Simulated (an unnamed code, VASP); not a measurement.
# YV6Sn6 in two plane-wave programs

Wanted: the spread between two codes on one cell, functional and k mesh. The two relaxations start from unlike cells of this crystal (the structure described is the unnamed code's start), so only their ends are compared.

Method: plane waves, with VASP 6.6.1 beside it; BLYP, in the unnamed code.

### 1. Starting point

Symmetry: P6/mmm, No. 191, hexagonal system. The conventional cell has a = 5.479 Å, b = 5.479 Å, c = 9.229 Å, α = 90.00°, β = 90.00°, γ = 120.00°. Nearest to Y lie 8 Sn at 3.04 to 3.16 Å. V has 4 V at 2.74 Å and 6 Sn at 2.79 to 2.84 Å nearest. Nearest to Sn lie 6 V at 2.84 Å and 1 Y at 3.04 Å and 1 Sn at 3.14 Å. Nearest to Sn lie 6 V at 2.81 Å. Nearest to Sn lie 6 V at 2.79 Å and 3 Sn at 3.16 Å and 3 Y at 3.16 Å. Farther neighbours are not listed.

As a file:

```
Y V Sn
1.0
     5.47883    0.00000    0.00000
    -2.73942    4.74481    0.00000
     0.00000    0.00000    9.22869
Y V Sn
1 6 6
Cartesian
  0.0000 0.0000 0.0000
  2.7394 0.0000 6.9343
  4.1091 2.3724 6.9343
  1.3697 2.3724 6.9343
  2.7394 0.0000 2.2944
  4.1091 2.3724 2.2944
  1.3697 2.3724 2.2944
  0.0000 0.0000 6.1859
  0.0000 0.0000 3.0428
  0.0000 3.1632 4.6143
  2.7394 1.5816 4.6143
  0.0000 3.1632 0.0000
  2.7394 1.5816 0.0000
```

### 2. The unnamed code: relaxation of cell and atoms, BLYP

The unnamed code runs on its default PAW (the set named soft_2) files.

The relaxed volume is the usual yardstick between codes: in a stiff, nearly cubic crystal its relative difference is about their pressure difference at one cell divided by the bulk modulus.

input.yaml

```yaml
crystal:
  lattice:
    - [5.4788332654, 0.0, 0.0]
    - [-2.7394166327, 4.7448087909, 0.0]
    - [0.0, 0.0, 9.22869354]
  atoms:
    - { symbol: "Y", position: [0.0, 0.0, 0.0] }
    - { symbol: V, position: [0.5, 0.0, 0.75138818] }
    - { symbol: V, position: [0.0, 0.5, 0.75138818] }
    - { symbol: V, position: [0.5, 0.5, 0.75138818] }
    - { symbol: V, position: [0.5, 0.0, 0.24861182] }
    - { symbol: V, position: [0.0, 0.5, 0.24861182] }
    - { symbol: V, position: [0.5, 0.5, 0.24861182] }
    - { symbol: Sn, position: [0.0, 0.0, 0.67028839] }
    - { symbol: Sn, position: [0.0, 0.0, 0.32971161] }
    - { symbol: Sn, position: [0.33333333, 0.66666667, 0.5] }
    - { symbol: Sn, position: [0.66666667, 0.33333333, 0.5] }
    - { symbol: Sn, position: [0.33333333, 0.66666667, 0.0] }
    - { symbol: Sn, position: [0.66666667, 0.33333333, 0.0] }
kpoints:
  mp_grid: { grid: [6, 6, 4] }
hamiltonian:
  xc: blyp
scf:
  occupations: { method: gaussian, width: 0.1 }
output:
  forces: true
  stress: true
  eigenvalues: true
relax:
  adjacent_minimum: "off"
  f_tol: 0.005
  max_steps: 60
  cell: { stress_tol: 0.03 }
```

Run with:

```
$ dft run input.yaml --threads 4 --pin off --max-ram 16384MiB --backend cpu --events-out ev --progress --plain --runs-dir out
```

Numbers of over 12 decimals in the logs are rounded to 6 here.

The log of the run:

```text
Engine: dft, aarch64-unknown-linux-gnu
Pseudopotentials: kind: paw
Pseudopotential: Y, paw, valence charge 11, recommended cutoff 420 eV (normal), Y.paw
Pseudopotential: V, paw, valence charge 13, recommended cutoff 420 eV (normal), V.paw
Pseudopotential: Sn, paw, valence charge 14, recommended cutoff 420 eV (normal), Sn.paw
Functional definition: BLYP
  parameter beta = 0.0042
  parameter a = 0.04918
  parameter b = 0.132
  parameter c = 0.2533
  parameter d = 0.349
  exchange = b88_x(beta = beta)
  correlation = lyp_c(a = a, b = b, c = c, d = d)
Crystal: 13 atoms, lattice volume = 239.909 Å³
Basis set: ecut = 420 eV, 4621 PW (Γ), exchange–correlation on 80×80×128 points (8 copies of the dense FFT grid, shifted against one another)
Bands: 104, of which v1, the nominal top of the filled ones, is band 87 counted from 1 (86 counted from 0)
Symmetry: 24 space group operations
Space group: P6/mmm (ITA 191), of the structure as read, at distance tolerance 6.2e-5 Å
k-points: 21 of 144
Non-local potential: Y, projectors of the file, l = 0: 3, l = 1: 2, l = 2: 2, l = 3: 1
Non-local potential: V, projectors of the file, l = 0: 3, l = 1: 2, l = 2: 3, l = 3: 1
Non-local potential: Sn, projectors of the file, l = 0: 2, l = 1: 2, l = 2: 2, l = 3: 2
PAW form: soft (Blöchl's): semilocal exchange-correlation on the pseudo side does not see the compensation charge
PAW frozen core: Y, regenerated for the run's functional, and the local potential with it (the file was generated under x = pbe(κ = 0.804, μ = 0.219515), c = pbe(β = 0.066725))
PAW frozen core: V, regenerated for the run's functional, and the local potential with it (the file was generated under x = pbe(κ = 0.804, μ = 0.219515), c = pbe(β = 0.066725))
PAW frozen core: Sn, regenerated for the run's functional, and the local potential with it (the file was generated under x = pbe(κ = 0.804, μ = 0.219515), c = pbe(β = 0.066725))
PAW one-centre angular grid: Y, 590 points (default); XC on 64 Gauss nodes
PAW one-centre angular grid: V, 590 points (default); XC on 64 Gauss nodes
PAW one-centre angular grid: Sn, 590 points (default); XC on 64 Gauss nodes
Initial density: superposition of atomic densities (neutral atoms: chi_scale 0, normalization atom), corrected by the library's trained network
Initial wavefunctions: pseudopotential atomic-orbital guess
Functional: x = b88, c = lyp
SCF iter   1: F=—  HF=-57619.010387 eV  |F-HF|=—  |Δ(HF+E_count)|=         —  Δρ=1.96e-2  dr2=1.32e0  ethr=1.77e-3  ⟨swp⟩=6.0  Hψ=7705  notcnv=0
preconditioner: auto → Kerker (q_TF=auto, 2.584 Å⁻¹)  [metal: Δε(μ)=0.018 eV  Ē_g=14.001 eV  σ=0.100 eV  W_gap=0.10  n_scr=66 (ndim 8)  ℏωp=26.6 eV  f_vac=0.000  D(μ)=6.86/eV (n_scr^D=36)]
SCF iter   2: F=—  HF=-57618.873279 eV  |F-HF|=—  |Δ(HF+E_count)|=   1.37e-1  Δρ=6.61e-3  dr2=1.64e-1  ethr=7.61e-4  ⟨swp⟩=2.1  Hψ=2783  notcnv=0  defer=167
SCF iter   3: F=—  HF=-57618.857532 eV  |F-HF|=—  |Δ(HF+E_count)|=   1.57e-2  Δρ=2.08e-3  dr2=1.45e-2  ethr=9.50e-5  ⟨swp⟩=2.0  Hψ=2414  notcnv=0  defer=167
SCF iter   4: F=—  HF=-57618.857123 eV  |F-HF|=—  |Δ(HF+E_count)|=   4.09e-4  Δρ=5.18e-4  dr2=1.12e-3  ethr=8.41e-6  ⟨swp⟩=2.0  Hψ=2621  notcnv=0  defer=167
SCF iter   5: F=—  HF=-57618.857080 eV  |F-HF|=—  |Δ(HF+E_count)|=   4.25e-5  Δρ=1.46e-4  dr2=1.24e-4  ethr=6.49e-7  ⟨swp⟩=2.0  Hψ=2614  notcnv=0  defer=167
SCF iter   6: F=—  HF=-57618.857063 eV  |F-HF|=—  |Δ(HF+E_count)|=   1.75e-5  Δρ=6.12e-5  dr2=2.37e-5  ethr=7.15e-8  ⟨swp⟩=2.0  Hψ=2619  notcnv=0  defer=167
SCF iter   7: F=—  HF=-57618.857287 eV  |F-HF|=—  |Δ(HF+E_count)|=   2.24e-4  Δρ=1.81e-5  dr2=2.34e-6  ethr=1.37e-8  ⟨swp⟩=2.0  Hψ=2641  notcnv=0  defer=167
SCF iter   8: F=-57618.857287 eV  HF=-57618.857287 eV  |F-HF|=1.05e-7  |Δ(HF+E_count)|=   6.23e-8  Δρ=6.11e-6  dr2=9.74e-8  ethr=5.78e-11  ⟨swp⟩=9.8  Hψ=10229  notcnv=0
SCF 1 converged in 8 iterations: F = -57618.857287 eV  dr2 = 9.74e-8
  greatest PAW one-centre occupation: 1.000 electrons in one spin orbital (limit 2), on the V atom at site 5 (counted from 0), in its partial waves of l = 0
relax step   1: F+E_penalty+E_count = -57618.85728668 eV  Δ(F+E_penalty+E_count) = +0.000e0 eV  max|allowed force component| = 6.936e-2 eV/Å  Δτ_max = 0.0000 Å  P = +7.242 GPa  Ω = 239.909 Å³  (8 SCF iters, dr2 threshold 1.00e-7 eV, accepted)
Crystal: 13 atoms, lattice volume = 275.091 Å³
Basis set: ecut = 420 eV, 5349 PW (Γ), exchange–correlation on 80×80×128 points (8 copies of the dense FFT grid, shifted against one another)
Initial density: handed on by an earlier stage of this run
Initial wavefunctions: those handed on with the density
iter 1 solved again at ethr=1.41e-3 eV; its pass at ethr=3.10e-3 eV (dr2=2.44e0 eV) is discarded
SCF iter   1: F=—  HF=-57619.109704 eV  |F-HF|=—  |Δ(HF+E_count)|=         —  Δρ=1.46e-2  dr2=2.50e0  ethr=1.41e-3  ⟨swp⟩=1.0  Hψ=11484  notcnv=0
[...]
iter 7 did not close the SCF: its close was put off for the readings that it lacked (scf_convergence_deferred on its scf_iter line)
SCF iter   7: F=-57619.189735 eV  HF=-57619.189735 eV  |F-HF|=1.46e-11  |Δ(HF+E_count)|=  2.91e-11  Δρ=2.55e-8  dr2=1.60e-12  ethr=1.00e-12  ⟨swp⟩=1.0  Hψ=2184  notcnv=0
SCF iter   8: F=-57619.189735 eV  HF=-57619.189735 eV  |F-HF|=0.00e0  |Δ(HF+E_count)|=  1.46e-11  Δρ=1.45e-8  dr2=5.65e-13  ethr=1.00e-12  ⟨swp⟩=1.8  Hψ=4815  notcnv=0
SCF 8 converged in 8 iterations: F = -57619.189735 eV  dr2 = 5.65e-13
relax step   8: F+E_penalty+E_count = -57619.18973488 eV  Δ(F+E_penalty+E_count) = -1.990e-5 eV  max|allowed force component| = 5.195e-5 eV/Å  Δτ_max = 0.0000 Å  P = +0.001 GPa  Ω = 255.374 Å³  stress off target by 1.29e-3 GPa  SCF on the basis re-selected at this cell (its energy is not comparable with the rows above)  (8 SCF iters)
basis re-selected at this cell: Δ(F+E_penalty+E_count) = -1.990e-5 eV, ΔP = -0.000 GPa vs the last step (what re-selecting the basis moved, of the pressure what is left beyond the Pulay correction that the steps carried, after the strain that the cell walked since its last selection, with what the two solves' SCF thresholds leave and, on support functions, any second-order correction that the steps lacked; it is no m [...]
SCF converged after 8 iterations
Free energy (F): -57619.189735 eV
Harris-Foulkes:  -57619.189735 eV  (|F-HF|=0.00e0)
Internal energy: -57619.157758 eV  (E = F + TS)
E sigma→0 (E₀):  -57619.173746 eV
Entropy (-TS):   -0.031977 eV (-2.460 meV/atom)
Fermi energy:    14.003360 eV
--- Per-component energies (eV) ---
  E_band       = -1368.326356
  E_kinetic    = 3451.862137
  E_local      = -11623.710250  (includes V_loc(G=0)·N_el)
  E_nonlocal   = -411.326817
  E_hartree    = 6160.965267
  E_xc         = -3219.015433
  E_vxc        = -1733.993758  (∫ρ·V_xc dr)
  E_paw        = -34512.877495  (= ΣΔE_a)
  E_vpaw       = -3373.089793  (= ΣTr[D̂ρ^β])
  E_aug_tail   = 0.001604  (compensation charges beyond the density's cutoff)
  E_ewald      = -17464.471982
  E_core_change = -0.584789  (= ΣΔE_core)
  E_smearing   = -0.031977  (= −TS)
  E_closure    = 0.000000  (closes the sum)
  Σ components = -57619.189735   (vs F -57619.189735, Δ=0.00e0)
--- Forces (eV/Å), atoms counted from 1 ---
  atom   1  Y     -0.00000000     0.00000000     0.00000000
  atom   2  V      0.00000000     0.00000000    -0.00005195
  atom   3  V     -0.00000000    -0.00000000    -0.00005195
  atom   4  V      0.00000000    -0.00000000    -0.00005195
  atom   5  V      0.00000000    -0.00000000     0.00005195
  atom   6  V      0.00000000     0.00000000     0.00005195
  atom   7  V      0.00000000     0.00000000     0.00005195
  atom   8  Sn     0.00000000     0.00000000     0.00003372
  atom   9  Sn     0.00000000    -0.00000000    -0.00003372
  atom  10  Sn    -0.00000000    -0.00000000     0.00000000
  atom  11  Sn     0.00000000     0.00000000    -0.00000000
  atom  12  Sn     0.00000000    -0.00000000     0.00000000
  atom  13  Sn    -0.00000000     0.00000000    -0.00000000
  max |Σ_I F_I| component: 9.40e-18 eV/Å
--- Stress (GPa, compression-positive) ---
        0.001288      -0.000000       0.000000
       -0.000000       0.001288       0.000000
        0.000000       0.000000       0.000815
  P = ⅓ Tr σ = 0.0011 GPa (0.011 kbar)
--- Band table (eV; the first three rows and the last of 21) ---
  k-point 0: bands = [... 83 lower, 12.9749, 13.0578, 13.2334, 13.2334, 14.3225, 14.3225, 15.0099, 15.0726, ... 13 higher]
  k-point 1: bands = [... 83 lower, 12.9664, 12.9664, 13.2243, 13.2243, 14.6093, 14.6093, 15.0188, 15.0634, ... 13 higher]
  k-point 2: bands = [... 83 lower, 12.9990, 12.9990, 13.2135, 13.2135, 15.0258, 15.0258, 15.0373, 15.0446, ... 13 higher]
  k-point 20: bands = [... 83 lower, 13.5649, 13.6416, 13.6416, 14.4685, 14.4685, 14.4955, 14.5015, 14.5015, ... 13 higher]
--- Relaxed structure (6 steps of the walk, 5 accepted, 2 SCFs on fresh bases) ---
  F+E_penalty+E_count = -57619.18973488 eV   max|allowed force component| = 5.195e-5 eV/Å   (the final SCF, on the basis selected at the relaxed cell)
  cell:  # Å, volume = 255.3735 Å³
    - [5.597130, 0.0, 0.0]
    - [-2.798565, 4.847256, 0.0]
    - [0.0, 0.0, 9.412708]
  atoms:
    - { symbol: Y, position: [0, 0, 1.1567424299394935e-19] }
    - { symbol: V, position: [0.5, 0, 0.751133] }
    - { symbol: V, position: [-2.7755575615628914e-17, 0.500000, 0.751133] }
    - { symbol: V, position: [0.5, 0.500000, 0.751133] }
    - { symbol: V, position: [0.5, 0, 0.248867] }
    - { symbol: V, position: [-2.7755575615628914e-17, 0.500000, 0.248867] }
    - { symbol: V, position: [0.5, 0.500000, 0.248867] }
    - { symbol: Sn, position: [0, 0, 0.675739] }
    - { symbol: Sn, position: [0, 0, 0.324261] }
    - { symbol: Sn, position: [0.333333, 0.666667, 0.5] }
    - { symbol: Sn, position: [0.666667, 0.333333, 0.5] }
    - { symbol: Sn, position: [0.333333, 0.666667, 1.1567424299394935e-19] }
    - { symbol: Sn, position: [0.666667, 0.333333, 1.1567424299394935e-19] }
```

Elapsed: 78 s, on 4 threads of Arm Neoverse V1, shared host; peak memory 1.2 GiB.

(Part 1 of 2 ends here.)

[Lines on the potential files, build, host, timing and source positions are cut from VASP's logs without a mark.]

[Logs are printed without paths, hosts, clocks, repeated set-up lines and the standing remarks that a program may print on its own settings, such as how far it seeks lower states.]

[Hosts, paths, dates, database ids (printed as entryN), source tags and the programs' standing remarks are cut or masked in the printed files.]

[VASP runs that did not converge can be left out without a line of their own.]
